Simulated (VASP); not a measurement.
# Nb3Ir (Pm-3n) in VASP: a series of runs

Nb3Ir is run at these levels: r2SCAN; tasks: single point.

Program: VASP 6.6.1. These are calculated values, not measurements. Logs are shortened: lines on timing, memory, paths and dates and some standing lists are left out, and cuts for length are marked.

## (1) The cell of the first run

Symmetry: Pm-3n, No. 223, cubic system. Conventional cell: a = 5.043 Å, b = 5.043 Å, c = 5.043 Å, α = 90.00°, β = 90.00°, γ = 90.00°. Within 3.3 Å of Nb (site symmetry -4m2) lie 10 Nb at 2.52 to 3.09 Å and 4 Ir at 2.82 Å. Ir (site symmetry m-3) has 12 Nb at 2.82 Å within 3.7 Å.

## (2) Single point, r2SCAN

The input, POSCAR:

```
Nb3Ir
1.0
    5.0433631800      0.0000000000      0.0000000000
    0.0000000000      5.0433631800      0.0000000000
    0.0000000000      0.0000000000      5.0433631800
Nb Ir
6 2
Direct
    0.2500000000      0.0000000000      0.5000000000
    0.5000000000      0.7500000000      0.0000000000
    0.7500000000      0.0000000000      0.5000000000
    0.5000000000      0.2500000000      0.0000000000
    0.0000000000      0.5000000000      0.7500000000
    0.0000000000      0.5000000000      0.2500000000
    0.0000000000      0.0000000000      0.0000000000
    0.5000000000      0.5000000000      0.5000000000
```

The input, INCAR.step1:

```
PREC     = Accurate       # precision mode
ENCUT    = 520            # plane-wave cutoff, eV
ISMEAR   = -1             # smearing method
SIGMA    = 0.1            # smearing width, eV
LREAL    = False          # projectors in reciprocal space
LASPH    = True           # aspherical terms in the spheres
NELM     = 100            # most SCF steps
NBANDS   = 58             # bands
GGA      = PE             # functional
ALGO     = Normal         # electronic algorithm
EDIFF    = 1E-4           # SCF threshold, eV
LWAVE    = True           # write WAVECAR
LCHARG   = False          # write CHGCAR
```

The input, INCAR.step2:

```
PREC     = Accurate       # precision mode
ENCUT    = 520            # plane-wave cutoff, eV
EDIFF    = 1E-7           # SCF threshold, eV
ISMEAR   = -1             # smearing method
SIGMA    = 0.1            # smearing width, eV
LREAL    = False          # projectors in reciprocal space
LASPH    = True           # aspherical terms in the spheres
NELM     = 100            # most SCF steps
ALGO     = Normal         # electronic algorithm
ISIF     = 2              # what is computed and relaxed
LWAVE    = False          # write WAVECAR
LCHARG   = False          # write CHGCAR
METAGGA  = R2SCAN         # meta-GGA
LMIXTAU  = True         
NBANDS   = 58             # bands
ISTART   = 1
```

The input, KPOINTS:

```
Automatic mesh
0
Gamma
  7 7 7
```

Potentials or basis: VASP PAW PBE potentials, release 64 (Nb_sv, Ir).

Run with:

```sh
$ cat potpaw_PBE.64/Nb_sv/POTCAR potpaw_PBE.64/Ir/POTCAR > POTCAR
$ cp INCAR.step1 INCAR
$ mpirun -np 1 vasp_std > vasp.out
$ cp INCAR.step2 INCAR
$ mpirun -np 1 vasp_std > vasp.out
```

OUTCAR:

```text
PREC = Accurate
   ENCUT = 520
   EDIFF = 1E-7
   ISMEAR = -1
   LREAL = False
   LASPH = True
   NELM = 100
   ISIF = 2
   METAGGA = R2SCAN
   ISTART = 1

 ion  position               nearest neighbor table
   1  0.250  0.000  0.500-   3 2.52   3 2.52   8 2.82   7 2.82   8 2.82   7 2.82
   2  0.500  0.750  0.000-   4 2.52   4 2.52   8 2.82   8 2.82   7 2.82   7 2.82
   3  0.750  0.000  0.500-   1 2.52   1 2.52   8 2.82   7 2.82   8 2.82   7 2.82
   4  0.500  0.250  0.000-   2 2.52   2 2.52   8 2.82   8 2.82   7 2.82   7 2.82
   5  0.000  0.500  0.750-   6 2.52   6 2.52   8 2.82   7 2.82   7 2.82   8 2.82
   6  0.000  0.500  0.250-   5 2.52   5 2.52   8 2.82   7 2.82   7 2.82   8 2.82
   7  0.000  0.000  0.000-   1 2.82   2 2.82   3 2.82   4 2.82   5 2.82   6 2.82   1 2.82   3 2.82
                             5 2.82   6 2.82   2 2.82   4 2.82
   8  0.500  0.500  0.500-   1 2.82   2 2.82   3 2.82   4 2.82   5 2.82   6 2.82   2 2.82   4 2.82
                             1 2.82   3 2.82   5 2.82   6 2.82

  LATTYP: Found a simple cubic cell.
 ALAT       =     5.0433631800

  Lattice vectors:

 A1 = (   5.0433631800,   0.0000000000,   0.0000000000)
 A2 = (   0.0000000000,   5.0433631800,   0.0000000000)
 A3 = (   0.0000000000,   0.0000000000,   5.0433631800)

Analysis of symmetry for initial positions (statically):
=====================================================================
 Subroutine PRICEL returns:
 Original cell was already a primitive cell.

 Routine SETGRP: Setting up the symmetry group for a
 simple cubic supercell.

 Subroutine GETGRP returns: Found 48 space group operations
 (whereof 24 operations were pure point group operations)
 out of a pool of 48 trial point group operations.

The static configuration has the point symmetry T_h .
 The point group associated with its full space group is O_h .

Analysis of symmetry for dynamics (positions and initial velocities):
=====================================================================
 Subroutine PRICEL returns:
 Original cell was already a primitive cell.

 Routine SETGRP: Setting up the symmetry group for a
 simple cubic supercell.

 Subroutine GETGRP returns: Found 48 space group operations
 (whereof 24 operations were pure point group operations)
 out of a pool of 48 trial point group operations.

The dynamic configuration has the point symmetry T_h .
 The point group associated with its full space group is O_h .

 Subroutine INISYM returns: Found 48 space group operations
 (whereof 24 operations are pure point group operations),
 and found     1 'primitive' translations

----------------------------------------------------------------------------------------

                                     Primitive cell

  volume of cell :     128.2805

  direct lattice vectors                    reciprocal lattice vectors
     5.043363180  0.000000000  0.000000000     0.198280386  0.000000000  0.000000000
     0.000000000  5.043363180  0.000000000     0.000000000  0.198280386  0.000000000
     0.000000000  0.000000000  5.043363180     0.000000000  0.000000000  0.198280386

  length of vectors
     5.043363180  5.043363180  5.043363180     0.198280386  0.198280386  0.198280386

  position of ions in fractional coordinates (direct lattice)
     0.250000000  0.000000000  0.500000000
     0.500000000  0.750000000  0.000000000
     0.750000000  0.000000000  0.500000000
     0.500000000  0.250000000  0.000000000
     0.000000000  0.500000000  0.750000000
     0.000000000  0.500000000  0.250000000
     0.000000000  0.000000000  0.000000000
     0.500000000  0.500000000  0.500000000

  ion indices of the primitive-cell ions
   primitive index   ion index
                 1           1
                 2           2
                 3           3
                 4           4
                 5           5
                 6           6
                 7           7
                 8           8

----------------------------------------------------------------------------------------

 KPOINTS: Automatic mesh

Automatic generation of k-mesh.
 Grid dimensions read from file:
 generate k-points for:    7    7    7

 Generating k-lattice:

  Cartesian coordinates                     Fractional coordinates (reciprocal lattice)
     0.028325769  0.000000000  0.000000000     0.142857143  0.000000000  0.000000000
     0.000000000  0.028325769  0.000000000     0.000000000  0.142857143  0.000000000
     0.000000000  0.000000000  0.028325769     0.000000000  0.000000000  0.142857143

  Length of vectors
     0.028325769  0.028325769  0.028325769

  Shift w.r.t. Gamma in fractional coordinates (k-lattice)
     0.000000000  0.000000000  0.000000000

 Subroutine IBZKPT returns following result:
 ===========================================

 Found     20 irreducible k-points:

 Following reciprocal coordinates:
            Coordinates               Weight
  0.000000  0.000000  0.000000      1.000000
  0.142857  0.000000  0.000000      6.000000
  0.285714  0.000000  0.000000      6.000000
  0.428571  0.000000  0.000000      6.000000
  0.142857  0.142857  0.000000     12.000000
  0.285714  0.142857  0.000000     24.000000
[... 12 lines left out ...]
  0.428571  0.428571  0.285714     24.000000
  0.428571  0.428571  0.428571      8.000000
   k-points           NKPTS =     20   k-points in BZ     NKDIM =     20   number of bands    NBANDS=     58
   number of dos      NEDOS =    301   number of ions     NIONS =      8
   total plane-waves  NPLWV =  64000
   dimension x,y,z NGX =    40 NGY =   40 NGZ =   40
   dimension x,y,z NGXF=    80 NGYF=   80 NGZF=   80
   ions per type =               6   2
   NGX,Y,Z   is equivalent  to a cutoff of  13.19, 13.19, 13.19 a.u.
   NGXF,Y,Z  is equivalent  to a cutoff of  26.37, 26.37, 26.37 a.u.
 SYSTEM =  unknown system
   PREC   = accura    normal or accurate (medium, high low for compatibility)
   ISTART =      1    job   : 0-new  1-cont  2-samecut
   ICHARG =      0    charge: 1-file 2-atom 10-const
   ISPIN  =      1    spin polarized calculation?
   LNONCOLLINEAR =      F non collinear calculations
   LSORBIT =      F    spin-orbit coupling
   LASPH  =      T    aspherical Exc in radial PAW
   ENCUT  =  520.0 eV  38.22 Ry    6.18 a.u.   9.38  9.38  9.38*2*pi/ulx,y,z
   NELM   =    100;   NELMIN=  2; NELMDL=  0     # of ELM steps
   EDIFF  = 0.1E-06   stopping-criterion for ELM
   LREAL  =      F    real-space projection
   EDIFFG = 0.1E-05   stopping-criterion for IOM
   NSW    =      0    number of steps for IOM
   IBRION =     -1    ionic relax: 0-MD 1-quasi-New 2-CG
   NFREE  =      0    steps in history (QN), initial steepest desc. (CG)
   ISIF   =      2    stress and relaxation
   ISYM   =      2    0-nonsym 1-usesym 2-fastsym
   POTIM  = 0.5000    time-step for ionic-motion
   TEBEG  =    0.0;   TEEND  =   0.0 temperature during run
   PSTRESS=    0.0 pullay stress
   NELECT =      96.0000    total number of electrons
   NUPDOWN=      -1.0000    fix difference up-down
   EMIN   =  10.00;   EMAX   =-10.00  energy-range for DOS
   EFERMI =   0.00;   METHOD = LEGACY
   ISMEAR =    -1;   SIGMA  =   0.10  broadening in eV -4-tet -1-fermi 0-gaus
   EFERMI_NEDOS =   21; number of points for ismear=-14 and -15
   IALGO  =     38    algorithm
   IMIX   =      4    mixing-type and parameters
     AMIX     =   0.40;   BMIX     =  1.00
     AMIX_MAG =   1.60;   BMIX_MAG =  1.00
  volume/ion in A,a.u.               =      16.04       108.21
  Fermi-wavevector in a.u.,A,eV,Ry     =   1.486318  2.808733 30.057181  2.209140
  Thomas-Fermi vector in A             =   2.599619
   LORBIT       =      0    0 simple, 1 ext, 2 COOP (PROOUT), +10 PAW based schemes
   METAGGA = R2SCAN    functional components
   LHFCALC =     F    Hartree Fock is set to
   AEXX    =    0.0000 exact exchange contribution
   IVDW    =     0    specifies the selected vdW correction
   LEPSILON=     F    determine dielectric tensor
   LRPA    =     F    only Hartree local field effects (RPA)
 non-spin polarized calculation
  energy-cutoff  :      520.00
  volume of cell :      128.28
 maximum number of plane-waves:      3474
 NGX is ok and might be reduce to    40
   NGX = 19   NGY = 19   NGZ = 19

 number of electron      96.0000002 magnetization

 Free energy of the ion-electron system (eV)
  ---------------------------------------------------
  ext. energy  EPLUGINS =         0.00000000
  ---------------------------------------------------
  free energy    TOTEN  =      -257.46400241 eV

  energy without entropy =     -257.29455054  energy(sigma->0) =     -257.37927648

 E-fermi :  12.1331     XC(G=0): -14.3554

 val. band max:       12.1242580599   @ k =   0.2857   0.2857   0.0000
 cond. band min:      12.1467726739   @ k =   0.4286   0.2857   0.1429
 fundamental gap:      0.0225146140
 Fermi energy:        12.1330875936

 k-point     1 :       0.0000    0.0000    0.0000
  band No.  band energies     occupation
      1     -44.6411      2.00000
      2     -44.4988      2.00000
      3     -44.4988      2.00000
      4     -44.1203      2.00000
      5     -44.1203      2.00000
      6     -44.1203      2.00000
[... 50 lines left out ...]
     57      14.7496      0.00000
     58      16.0896      0.00000

 k-point     2 :       0.1429    0.0000    0.0000
  band No.  band energies     occupation
      1     -44.6301      2.00000
      2     -44.5040      2.00000
      3     -44.4848      2.00000
      4     -44.1417      2.00000
      5     -44.1203      2.00000
      6     -44.1203      2.00000
[... 50 lines left out ...]
     57      15.1259      0.00000
     58      15.8509      0.00000

 k-point     3 :       0.2857    0.0000    0.0000
  band No.  band energies     occupation
      1     -44.6029      2.00000
      2     -44.5190      2.00000
      3     -44.4416      2.00000
      4     -44.2009      2.00000
      5     -44.1204      2.00000
      6     -44.1204      2.00000
[... 972 lines left out ...]
      3     -44.3692      2.00000
      4     -44.2996      2.00000
      5     -44.2765      2.00000
      6     -44.2034      2.00000
[... 50 lines left out ...]
     57      14.7026      0.00000
     58      14.8006      0.00000

 k-point    20 :       0.4286    0.4286    0.4286
  band No.  band energies     occupation
      1     -44.3979      2.00000
      2     -44.3792      2.00000
      3     -44.3792      2.00000
      4     -44.2937      2.00000
      5     -44.2937      2.00000
      6     -44.2821      2.00000
[... 50 lines left out ...]
     57      14.7966      0.00000
     58      14.8269      0.00000

------------------------ aborting loop because EDIFF is reached ----------------------------------------

  FORCE on cell =-STRESS in cart. coord.  units (eV):
  Direction    XX          YY          ZZ          XY          YZ          ZX
  --------------------------------------------------------------------------------------
  -------------------------------------------------------------------------------------
  Total       13.1034555     13.1034555     13.1034555      0.0000000     -0.0000000      0.0000000
  in kB      163.6574160    163.6574160    163.6574160      0.0000000     -0.0000000      0.0000000
  external PRESSURE =     163.6574160 kB  Pullay stress =       0.0000000 kB

 VOLUME and BASIS-vectors are now :
 -----------------------------------------------------------------------------
  energy-cutoff  :      520.00
  volume of cell :      128.28
      direct lattice vectors                 reciprocal lattice vectors
     5.043363180  0.000000000  0.000000000     0.198280386  0.000000000  0.000000000
     0.000000000  5.043363180  0.000000000     0.000000000  0.198280386  0.000000000
     0.000000000  0.000000000  5.043363180     0.000000000  0.000000000  0.198280386

 POSITION                                       TOTAL-FORCE (eV/Angst)
 -----------------------------------------------------------------------------------
      1.26084      0.00000      2.52168         0.000000     -0.000000     -0.000000
      2.52168      3.78252      0.00000        -0.000000      0.000000     -0.000000
      3.78252      0.00000      2.52168        -0.000000      0.000000      0.000000
      2.52168      1.26084      0.00000         0.000000     -0.000000      0.000000
      0.00000      2.52168      3.78252        -0.000000      0.000000     -0.000000
      0.00000      2.52168      1.26084         0.000000     -0.000000     -0.000000
      0.00000      0.00000      0.00000         0.000000      0.000000     -0.000000
      2.52168      2.52168      2.52168         0.000000      0.000000     -0.000000
 -----------------------------------------------------------------------------------
    total drift:                                0.000000     -0.000000      0.000000

  FREE ENERGIE OF THE ION-ELECTRON SYSTEM (eV)
  ---------------------------------------------------
  free  energy   TOTEN  =      -257.4640024135 eV

  energy  without entropy=     -257.2945505389  energy(sigma->0) =     -257.37927648
```

Run time: 7.9 min. Hardware: 1 thread of AMD EPYC 9R45 (Zen 5), shared host; peak memory 0.29 GiB.

What came out:

- Free energy: -257.4640 eV
- Pressure: 16.4 GPa
- Band gap on the k mesh: zero (bands 48 and 49 overlap by 1.27 eV)

Caveat: the cell stands under pressure; the PAW data sets were made with another functional, which shifts forces and pressure a little; spin-orbit coupling is left out, which moves the levels of the heavy elements.

[end of part 1 of 2]

The gap in the log of VASP goes by the Fermi energy; the results here count the filled bands.